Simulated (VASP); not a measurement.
# A VASP study of LaCrSb3 (LDA + U): structure first, properties next

Aim: relax LaCrSb3 with LDA + U, compute its properties on that cell and hold them against experiment. The steps: relaxing cell and atoms (LDA + U), second relaxation, density, ELF and potential (LDA + U), band structure (LDA + U), total and projected DOS (LDA + U), volume scan with LDA + U, fit for LDA + U and optical spectrum (LDA + U). The start is a computed cell from the Materials Project.

Program: VASP 6.6.1. Level of theory: LDA, DFT+U (Cr d 4 eV), spin-polarised from a ferromagnetic start; plane waves and PAW (La, Cr_pv, Sb). Results are calculated unless marked as measured.

**What experiment says.**

“Pressure-induced suppression of ferromagnetism in the itinerant ferromagnet LaCrSb3” (2020, arxiv:2005.11356) quotes from earlier work for LaCrSb3, orthorhombic Pbcm (literature crystal structure): lattice constant a (a axis, literature value) 13.266 Å [literature value quoted in the introduction without direct citation; measurement …]; lattice constant b (b axis, literature value) 6.188 Å [literature value quoted in the introduction without direct citation; measurement …]; lattice constant c (c axis, literature value) 6.1 Å [literature value quoted in the introduction without direct citation; measurement …].

### Step 1. The structure

Before any relaxation, the start is as follows. It takes space group Pbcm (No. 57, orthorhombic). The conventional cell has a = 13.383 Å, b = 6.219 Å, c = 6.324 Å, α = 90.00°, β = 90.00°, γ = 90.00°. La has 9 Sb at 3.33 to 3.40 Å and 2 Cr at 3.70 Å nearest. Cr has 6 Sb at 2.74 to 2.79 Å and 2 Cr at 3.16 Å and 2 La at 3.70 Å nearest. Nearest to Sb lie 4 Cr at 2.74 to 2.75 Å and 1 Sb at 3.20 Å and 1 La at 3.37 Å. Sb has 2 Cr at 2.79 Å and 1 Sb at 3.20 Å and 4 La at 3.33 to 3.40 Å nearest. Sb has 4 Sb at 3.11 to 3.16 Å and 4 La at 3.37 Å nearest. Farther neighbours are not listed.

### Step 2. Relaxing cell and atoms (LDA + U)

The start need not lie at this functional's minimum. ISIF = 3 frees volume, shape and positions, and EDIFFG sets the threshold on forces and stress at which the search stops. LDA, the lowest rung, knows the local density alone. A Hubbard U penalises fractional filling of the localised shell, which semilocal functionals favour.

File INCAR:

```
SYSTEM = LaCrSb3
PREC = Accurate
ENCUT = 400
EDIFF = 1E-06
NELM = 150
ISMEAR = 0
SIGMA = 0.05
LREAL = .FALSE.
ALGO = Normal
GGA = CA
NBANDS = 113
ISPIN = 2
MAGMOM = 0 0 0 0 3 3 3 3 0 0 0 0 0 0 0 0 0 0 0 0
LDAU = .TRUE.
LDAUTYPE = 2
LDAUL = -1 2 -1
LDAUU = 0 4 0
LDAUJ = 0 0 0
LDAUPRINT = 1
LASPH = .TRUE.
LMAXMIX = 6
AMIX = 0.2
BMIX = 1E-04
AMIX_MAG = 0.8
BMIX_MAG = 1E-04
LORBIT = 11
LWAVE = .FALSE.
LCHARG = .FALSE.
KPAR = 2
NCORE = 4
IBRION = 2
NSW = 60
ISIF = 3
EDIFFG = -0.01
```

File POSCAR:

```
LaCrSb3
1.0
   13.3831012402      0.0000000000      0.0000000000
    0.0000000000      6.2188672001      0.0000000000
    0.0000000000      0.0000000000      6.3244364701
La Cr Sb
4 4 12
Direct
    0.6894823500      0.5041025400      0.2500000000
    0.3105176500      0.4958974600      0.7500000000
    0.6894823500      0.9958974600      0.7500000000
    0.3105176500      0.0041025400      0.2500000000
    0.0904346600      0.7500000000      0.5000000000
    0.9095653400      0.2500000000      0.0000000000
    0.9095653400      0.2500000000      0.5000000000
    0.0904346600      0.7500000000      0.0000000000
    0.9367338800      0.6062627400      0.2500000000
    0.0632661200      0.3937372600      0.7500000000
    0.9367338800      0.8937372600      0.7500000000
    0.0632661200      0.1062627400      0.2500000000
    0.7830887700      0.9997948600      0.2500000000
    0.2169112300      0.0002051300      0.7500000000
    0.7830887700      0.5002051400      0.7500000000
    0.2169112300      0.4997948700      0.2500000000
    0.4985484200      0.7500000000      0.5000000000
    0.5014515800      0.2500000000      0.0000000000
    0.5014515800      0.2500000000      0.5000000000
    0.4985484200      0.7500000000      0.0000000000
```

File KPOINTS:

```
Automatic mesh
0
Gamma
2 3 3
0 0 0
```

The projector-augmented-wave data sets are La, Cr_pv and Sb (LDA family, release 64).

The run is started by

```sh
> mpirun -np 8 vasp_std
```

Output:

```text
[banner, memory and clock lines left out]
running    8 mpi-ranks, on    1 nodes
 distrk:  each k-point on    4 cores,    2 groups
 distr:  one band on    4 cores,    1 groups

 POSCAR found type information on POSCAR LaCrSb
 POSCAR found :  3 types and      20 ions
|                                                                             |
|               ----> ADVICE to this user running VASP <----                  |
|                                                                             |
|     You have a (more or less) 'large supercell' and for larger cells it     |
|     might be more efficient to use real-space projection operators.         |
|     Therefore, try LREAL= Auto in the INCAR file.                           |
|     Mind: For very accurate calculation, you might also keep the            |
|     reciprocal projection scheme (i.e. LREAL=.FALSE.).                      |
|                                                                             |

 LDA part: xc-table for (Slater(with rela. corr.)+CA(PZ))
 , standard interpolation
 POSCAR, INCAR and KPOINTS ok, starting setup
 FFT: planning ... GRIDC
 FFT: planning ... GRID_SOFT
 FFT: planning ... GRID
 WAVECAR not read
 entering main loop
       N       E                     dE             d eps       ncg     rms          rms(c)
DAV:   1     0.157343076585E+04    0.15734E+04   -0.47390E+04  3826   0.125E+03
DAV:   2     0.199067644759E+03   -0.13744E+04   -0.12798E+04  3928   0.360E+02
DAV:   3    -0.753420476505E+02   -0.27441E+03   -0.24912E+03  4014   0.162E+02
DAV:   4    -0.119001959014E+03   -0.43660E+02   -0.38386E+02  5908   0.578E+01
DAV:   5    -0.123787369423E+03   -0.47854E+01   -0.45457E+01  6792   0.205E+01    0.361E+01
DAV:   6    -0.211955535742E+03   -0.88168E+02   -0.60370E+02  5896   0.681E+01    0.734E+01
DAV:   7    -0.108326363105E+03    0.10363E+03   -0.23948E+02  6091   0.621E+01    0.294E+01
DAV:   8    -0.116182189264E+03   -0.78558E+01   -0.89897E+01  6264   0.295E+01    0.149E+01
DAV:   9    -0.117842384089E+03   -0.16602E+01   -0.10272E+01  6728   0.986E+00    0.125E+01
DAV:  10    -0.119568886675E+03   -0.17265E+01   -0.41946E+00  6328   0.449E+00    0.946E+00
DAV:  11    -0.120161648866E+03   -0.59276E+00   -0.63838E+00  5720   0.532E+00    0.678E+00
DAV:  12    -0.119412244199E+03    0.74940E+00   -0.41787E+00  5680   0.532E+00    0.910E+00
DAV:  13    -0.119897106021E+03   -0.48486E+00   -0.62348E-01  5968   0.328E+00    0.557E+00
DAV:  14    -0.119944414786E+03   -0.47309E-01   -0.18045E-01  6280   0.116E+00    0.429E+00
DAV:  15    -0.119991345221E+03   -0.46930E-01   -0.14204E-01  5864   0.119E+00    0.217E+00
DAV:  16    -0.119994245463E+03   -0.29002E-02   -0.66443E-02  5992   0.694E-01    0.121E+00
DAV:  17    -0.119993770262E+03    0.47520E-03   -0.11792E-02  6455   0.342E-01    0.914E-01
DAV:  18    -0.119994969587E+03   -0.11993E-02   -0.23030E-03  5928   0.161E-01    0.700E-01
DAV:  19    -0.119995288011E+03   -0.31842E-03   -0.30715E-03  5406   0.182E-01    0.403E-01
DAV:  20    -0.119995271149E+03    0.16862E-04   -0.13602E-03  6040   0.117E-01    0.212E-01
DAV:  21    -0.119995313954E+03   -0.42805E-04   -0.46755E-04  6568   0.588E-02    0.901E-02
DAV:  22    -0.119995328900E+03   -0.14946E-04   -0.73769E-05  5896   0.288E-02    0.442E-02
DAV:  23    -0.119995329765E+03   -0.86510E-06   -0.26337E-05  5608   0.192E-02    0.268E-02
DAV:  24    -0.119995330235E+03   -0.46953E-06   -0.82880E-06  4976   0.102E-02
   1 F= -.11999533E+03 E0= -.11998978E+03  d E =-.119995E+03  mag=    14.2111
 curvature:   0.00 expect dE= 0.000E+00 dE for cont linesearch  0.000E+00
 trial: gam= 0.00000 g(F)=  0.140E+00 g(S)=  0.575E+00 ort = 0.000E+00 (trialstep = 0.100E+01)
 search vector abs. value=  0.715E+00
 bond charge predicted
       N       E                     dE             d eps       ncg     rms          rms(c)
DAV:   1    -0.126771737963E+03   -0.67764E+01   -0.11744E+02  5061   0.507E+01    0.260E+01
DAV:   2    -0.131385453780E+03   -0.46137E+01   -0.73070E+01  5829   0.346E+01    0.178E+01
DAV:   3    -0.122496653522E+03    0.88888E+01   -0.79262E+01  6178   0.303E+01    0.143E+01
DAV:   4    -0.120340631061E+03    0.21560E+01   -0.26608E+01  6240   0.189E+01    0.728E+00
DAV:   5    -0.120428236029E+03   -0.87605E-01   -0.33538E+00  5960   0.592E+00    0.505E+00
DAV:   6    -0.120404107843E+03    0.24128E-01   -0.52449E-01  6472   0.239E+00    0.331E+00
DAV:   7    -0.120277326051E+03    0.12678E+00   -0.62688E-01  5824   0.255E+00    0.134E+00
DAV:   8    -0.120266853238E+03    0.10473E-01   -0.12234E-01  6328   0.121E+00    0.957E-01
DAV:   9    -0.120263107691E+03    0.37455E-02   -0.24424E-02  6816   0.468E-01    0.679E-01
DAV:  10    -0.120261929133E+03    0.11786E-02   -0.15673E-02  6216   0.427E-01    0.468E-01
DAV:  11    -0.120262822825E+03   -0.89369E-03   -0.45261E-03  6368   0.227E-01    0.230E-01
DAV:  12    -0.120263058145E+03   -0.23532E-03   -0.19291E-03  6496   0.126E-01    0.110E-01
DAV:  13    -0.120263116644E+03   -0.58498E-04   -0.36910E-04  6936   0.617E-02    0.823E-02
DAV:  14    -0.120263105956E+03    0.10688E-04   -0.10460E-04  5959   0.352E-02    0.603E-02
DAV:  15    -0.120263102950E+03    0.30060E-05   -0.45103E-05  5608   0.251E-02    0.288E-02
DAV:  16    -0.120263103830E+03   -0.88002E-06   -0.21799E-05  5343   0.140E-02    0.945E-03
DAV:  17    -0.120263103832E+03   -0.24284E-08   -0.47369E-06  4280   0.821E-03
   2 F= -.12026310E+03 E0= -.12025940E+03  d E =-.267774E+00  mag=    14.2074
[... from here on, the cycles between the ionic steps are left out ...]
   3 F= -.12028660E+03 E0= -.12028258E+03  d E =-.291268E+00  mag=    14.2052
   4 F= -.12041619E+03 E0= -.12041106E+03  d E =-.129596E+00  mag=    14.4430
   5 F= -.12046250E+03 E0= -.12045934E+03  d E =-.175898E+00  mag=    14.8221
   6 F= -.12049425E+03 E0= -.12049047E+03  d E =-.207650E+00  mag=    14.7190
   7 F= -.12053096E+03 E0= -.12052715E+03  d E =-.367135E-01  mag=    14.7861
   8 F= -.12053135E+03 E0= -.12052751E+03  d E =-.371039E-01  mag=    14.7946
   9 F= -.12055431E+03 E0= -.12054994E+03  d E =-.229618E-01  mag=    14.8410
  10 F= -.12055443E+03 E0= -.12055001E+03  d E =-.230735E-01  mag=    14.8452
  11 F= -.12056542E+03 E0= -.12056091E+03  d E =-.109919E-01  mag=    14.9149
  12 F= -.12056627E+03 E0= -.12056183E+03  d E =-.118493E-01  mag=    14.9399
  13 F= -.12056745E+03 E0= -.12056287E+03  d E =-.117167E-02  mag=    14.9619
  14 F= -.12056748E+03 E0= -.12056292E+03  d E =-.120290E-02  mag=    14.9588
  15 F= -.12056824E+03 E0= -.12056355E+03  d E =-.757880E-03  mag=    14.9629
  16 F= -.12056824E+03 E0= -.12056355E+03  d E =-.759367E-03  mag=    14.9628
  17 F= -.12056823E+03 E0= -.12056356E+03  d E =-.756054E-03  mag=    14.9625
  18 F= -.12056824E+03 E0= -.12056356E+03  d E =-.758432E-03  mag=    14.9627
  19 F= -.12056835E+03 E0= -.12056369E+03  d E =-.117602E-03  mag=    14.9575
  20 F= -.12056836E+03 E0= -.12056370E+03  d E =-.121237E-03  mag=    14.9566
 curvature:  -0.76 expect dE=-0.895E-04 dE for cont linesearch -0.681E-06
 trial: gam= 0.75902 g(F)=  0.365E-04 g(S)=  0.816E-04 ort = 0.112E-04 (trialstep = 0.879E+00)
 search vector abs. value=  0.215E-03
 bond charge predicted
       N       E                     dE             d eps       ncg     rms          rms(c)
DAV:   1    -0.120568615172E+03   -0.25752E-03   -0.83050E-03  4952   0.459E-01    0.131E-01
DAV:   2    -0.120568537145E+03    0.78028E-04   -0.15818E-03  5917   0.203E-01    0.577E-02
DAV:   3    -0.120568504432E+03    0.32713E-04   -0.79306E-04  5968   0.107E-01    0.488E-02
DAV:   4    -0.120568444960E+03    0.59472E-04   -0.22416E-04  5814   0.662E-02    0.274E-02
DAV:   5    -0.120568432472E+03    0.12488E-04   -0.68181E-05  5647   0.307E-02    0.121E-02
DAV:   6    -0.120568429659E+03    0.28136E-05   -0.16219E-05  5640   0.149E-02    0.793E-03
DAV:   7    -0.120568428905E+03    0.75407E-06   -0.56721E-06  4951   0.104E-02
  21 F= -.12056843E+03 E0= -.12056378E+03  d E =-.713754E-04  mag=    14.9545
 trial-energy change:   -0.000071  1 .order   -0.000068   -0.000111   -0.000024
 step:   1.1220(harm=  1.1220)  dis= 0.00133  next Energy=  -120.568429 (dE=-0.710E-04)
 reached required accuracy - stopping structural energy minimisation
```

Run time: 18 min. Hardware: 8 MPI ranks of Intel Xeon 6975P-C (Granite Rapids), shared host; peak memory 2.5 GiB; 2.3 h of CPU time.

Lines that name or quote the potential files are left out of all logs, and their timing lines are given in words.

(Continued in part 2 of 10.)

[Lines on the potential files, build, host, timing and source positions are cut from VASP's logs without a mark.]

[Logs are printed without paths, hosts, clocks, repeated set-up lines and the standing remarks that a program may print on its own settings, such as how far it seeks lower states.]

[Hosts, paths, dates, database ids (printed as entryN), source tags and the programs' standing remarks are cut or masked in the printed files.]

[A measured line is paired with the nearest computed mode of its activity, which favours agreement.]

[In band tables of VASP the shares of atoms and orbitals are scaled to a sum of 1 inside the atoms' spheres.]
